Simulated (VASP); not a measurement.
KCaF3 (strained database structure), r²SCAN single-point calculation: the unnamed code's output and VASP's

```
K Ca F
1.0
     4.60856    0.00000    0.00000
     0.00000    4.60856    0.00000
     0.00000    0.00000    4.60856
K Ca F
1 1 3
Direct
  0.50000 0.50000 0.50000
  0.00000 0.00000 0.00000
  0.00000 0.50000 0.00000
  0.00000 0.00000 0.50000
  0.50000 0.00000 0.00000
```

The unnamed code printed

```
SCF 1 converged in 6 iterations: F = -5802.944008 eV  dr2 = 6.48e-8
  greatest PAW one-centre occupation: 0.995 electrons in one spin orbital (limit 2), on the Ca atom at site 1 (counted from 0), in its partial waves of l = 0
NSCF: frozen V_eff on 4 k-points
SCF converged after 6 iterations
Free energy (F): -5802.944008 eV
Harris-Foulkes:  -5802.944008 eV  (|F-HF|=4.62e-8)
Internal energy: -5802.944008 eV  (E = F + TS)
E sigma→0 (E₀):  -5802.944008 eV
Fermi energy:    0.053262 eV
--- Per-component energies (eV) ---
  E_band       = -428.247568
  E_kinetic    = 1154.738602
  E_local      = -3352.952775  (includes V_loc(G=0)·N_el)
  E_nonlocal   = 293.071184
  E_hartree    = 1226.405163
  E_xc         = -509.990746
  E_vxc        = -732.763191  (∫ρ·V_xc dr)
  E_paw        = -2259.790556  (= ΣΔE_a)
  E_vpaw       = -293.337180  (= ΣTr[D̂ρ^β])
  E_aug_tail   = 0.003094  (compensation charges beyond the density's cutoff)
  E_vtau       = 50.181472  (kinetic-family band-sum trace: ∫τ·v_τ [+ j·A + Jᵃ·Aᵃ] dr)
  E_ewald      = -2353.916949
  E_core_change = -0.511025  (= ΣΔE_core)
  E_smearing   = -0.000000  (= −TS)
  E_closure    = -0.000000  (closes the sum)
  Σ components = -5802.944008   (vs F -5802.944008, Δ=0.00e0)
--- Forces (eV/Å), atoms counted from 1 ---
  atom   1  K      0.00000000    -0.00000000     0.00000000
  atom   2  Ca    -0.00000000     0.00000000     0.00000000
  atom   3  F      0.00000000     0.00000000     0.00000000
  atom   4  F      0.00000000    -0.00000000     0.00000000
  atom   5  F      0.00000000    -0.00000000     0.00000000
  max |Σ_I F_I| component: 5.34e-29 eV/Å
--- Stress (GPa, compression-positive) ---
       -5.237144       0.000000       0.000000
        0.000000      -5.237144       0.000000
       -0.000000       0.000000      -5.237144
  P = ⅓ Tr σ = -5.2371 GPa (-52.371 kbar)
--- Band table (eV; the first three rows and the last of 20) ---
  k-point 0: bands = ["-37.1760", "-27.8007", "-20.1882", "-20.0925", "-20.0925", "-17.3779", "-17.3779", "-17.3779", "-10.4813", "-10.4813", "-10.4813", "-0.8020", "-0.8020", "-0.8020", "-0.2776", "-0.2776", "-0.2776", "-0.1374", "-0.1374", "-0.1374", "6.6137", "9.4405", "9.4405", "9.4405", "9.6877"]
  k-point 1: bands = ["-37.1753", "-27.8002", "-20.2324", "-20.1380", "-20.0921", "-17.3771", "-17.3771", "-17.2431", "-10.4856", "-10.4799", "-10.4799", "-0.8874", "-0.7848", "-0.7848", "-0.3125", "-0.3125", "-0.3100", "-0.3018", "-0.1573", "-0.1573", "6.9402", "9.5052", "9.5790", "9.5790", "9.7899"]
  k-point 2: bands = ["-37.1738", "-27.7992", "-20.3734", "-20.1569", "-20.0914", "-17.3757", "-17.3757", "-16.9909", "-10.4941", "-10.4772", "-10.4772", "-1.1179", "-0.7365", "-0.7365", "-0.5675", "-0.4078", "-0.4078", "-0.3494", "-0.1848", "-0.1848", "7.7803", "9.6501", "9.7173", "9.8873", "9.8873"]
  k-point 19: bands = ["-37.1670", "-27.7952", "-20.4402", "-20.4402", "-20.4402", "-16.8675", "-16.8675", "-16.8675", "-10.5178", "-10.5178", "-10.5178", "-1.5449", "-1.0960", "-1.0960", "-1.0429", "-1.0429", "-1.0429", "0.0533", "0.0533", "0.0533", "10.3138", "10.3138", "10.3138", "10.3423", "10.3423"]
```

The two codes use different PAW datasets and cutoffs. VASP's cell holds 40 valence electrons and the unnamed code's 40. The unnamed code's stress includes a Pulay correction; VASP's doesn't.

Problem. What does VASP give for the same cell and level of theory?

Solution. gap between bands v and c 6.55 eV; least direct gap 6.74 eV; pressure -5.1 GPa.

From OUTCAR

```
k-points           NKPTS =     20   k-points in BZ     NKDIM =     20   number of bands    NBANDS=     28

   NELECT =      40.0000    total number of electrons

   dimension x,y,z NGX =    36 NGY =   36 NGZ =   36
   dimension x,y,z NGXF=    72 NGYF=   72 NGZF=   72

  energy-cutoff  :      520.00
  volume of cell :       97.88
      direct lattice vectors                 reciprocal lattice vectors
     4.608563243  0.000000000  0.000000000     0.216987366  0.000000000  0.000000000
     0.000000000  4.608563243  0.000000000     0.000000000  0.216987366  0.000000000
     0.000000000  0.000000000  4.608563243     0.000000000  0.000000000  0.216987366

 k-points in reciprocal lattice and weights: KPOINTS created by Atomic Simulation Env
   0.00000000  0.00000000  0.00000000       0.005
   0.16666667  0.00000000  0.00000000       0.028
   0.33333333  0.00000000  0.00000000       0.028
   0.50000000  0.00000000  0.00000000       0.014
   0.16666667  0.16666667  0.00000000       0.056
   0.33333333  0.16666667  0.00000000       0.111
   0.50000000  0.16666667  0.00000000       0.056
   0.33333333  0.33333333  0.00000000       0.056
   ...

 E-fermi :  -3.2410

 k-point     1 :       0.0000    0.0000    0.0000
  band No.  band energies     occupation
      1     -40.6182      2.00000
      2     -31.3296      2.00000
      3     -23.6340      2.00000
      4     -23.5365      2.00000
      5     -23.5365      2.00000
      6     -20.8237      2.00000
      7     -20.8237      2.00000
      8     -20.8237      2.00000
      9     -14.0098      2.00000
     10     -14.0098      2.00000
     11     -14.0098      2.00000
     12      -4.2445      2.00000
     13      -4.2445      2.00000
     14      -4.2445      2.00000
     15      -3.7237      2.00000
     16      -3.7237      2.00000
     17      -3.7237      2.00000
     18      -3.5821      2.00000
     19      -3.5821      2.00000
     20      -3.5821      2.00000
     21       3.1593      0.00000
     22       6.0002      0.00000
     23       6.0002      0.00000
     24       6.0002      0.00000
     25       6.2268      0.00000
     26       6.2268      0.00000
     27       8.0745      0.00000
     28       8.0745      0.00000

 k-point     2 :       0.1667    0.0000    0.0000
  band No.  band energies     occupation
      1     -40.6174      2.00000
      2     -31.3291      2.00000
      3     -23.6789      2.00000
      4     -23.5831      2.00000
      5     -23.5365      2.00000
      6     -20.8230      2.00000
      7     -20.8230      2.00000
      8     -20.6874      2.00000
      9     -14.0141      2.00000
     10     -14.0086      2.00000
     11     -14.0086      2.00000
     12      -4.3305      2.00000
     13      -4.2274      2.00000
     14      -4.2274      2.00000
     15      -3.7587      2.00000
     16      -3.7587      2.00000
     17      -3.7562      2.00000
     18      -3.7479      2.00000
     19      -3.6020      2.00000
     20      -3.6020      2.00000
     21       3.4862      0.00000
     22       6.0660      0.00000
     23       6.1401      0.00000
     24       6.1401      0.00000
     25       6.3310      0.00000
     26       6.3965      0.00000
     27       8.0264      0.00000
     28       8.3048      0.00000

 k-point     3 :       0.3333    0.0000    0.0000
  band No.  band energies     occupation
      1     -40.6159      2.00000
      2     -31.3281      2.00000
      3     -23.8209      2.00000
      4     -23.6021      2.00000
      5     -23.5357      2.00000
      6     -20.8215      2.00000
      7     -20.8215      2.00000
      8     -20.4327      2.00000
      9     -14.0224      2.00000
     10     -14.0059      2.00000
     11     -14.0059      2.00000
     12      -4.5638      2.00000
     13      -4.1789      2.00000
     14      -4.1789      2.00000
     15      -4.0149      2.00000
     16      -3.8543      2.00000
     17      -3.8543      2.00000
     18      -3.7957      2.00000
     19      -3.6293      2.00000
     20      -3.6293      2.00000
     21       4.3274      0.00000
     22       6.2137      0.00000
     23       6.2628      0.00000
     24       6.4523      0.00000
     25       6.4523      0.00000
     26       6.8017      0.00000
     27       7.8740      0.00000
     28       8.6753      0.00000

 ...

  Total       -3.1020186     -3.1020186     -3.1020186     -0.0000000     -0.0000000      0.0000000
  in kB      -50.7759807    -50.7759807    -50.7759807     -0.0000000     -0.0000000      0.0000000
  external PRESSURE =     -50.7759807 kB  Pullay stress =       0.0000000 kB

 POSITION                                       TOTAL-FORCE (eV/Angst)
 -----------------------------------------------------------------------------------
      2.30428      2.30428      2.30428         0.000000      0.000000      0.000000
      0.00000      0.00000      0.00000         0.000000      0.000000      0.000000
      0.00000      2.30428      0.00000         0.000000      0.000000      0.000000
      0.00000      0.00000      2.30428         0.000000      0.000000      0.000000
      2.30428      0.00000      0.00000         0.000000      0.000000      0.000000
 -----------------------------------------------------------------------------------
    total drift:                                0.000000      0.000000     -0.000000

  FREE ENERGIE OF THE ION-ELECTRON SYSTEM (eV)
  ---------------------------------------------------
  free  energy   TOTEN  =       -40.5633907628 eV

  energy  without entropy=      -40.5633907628  energy(sigma->0) =      -40.56339076
```

Timing: the r2SCAN single point behind this (5 atoms in its input) needed 2.7 min of wall time on one MPI rank of Intel Xeon Platinum 8488C. The command was `mpirun -np 1 vasp_std`. The host was shared with other jobs.
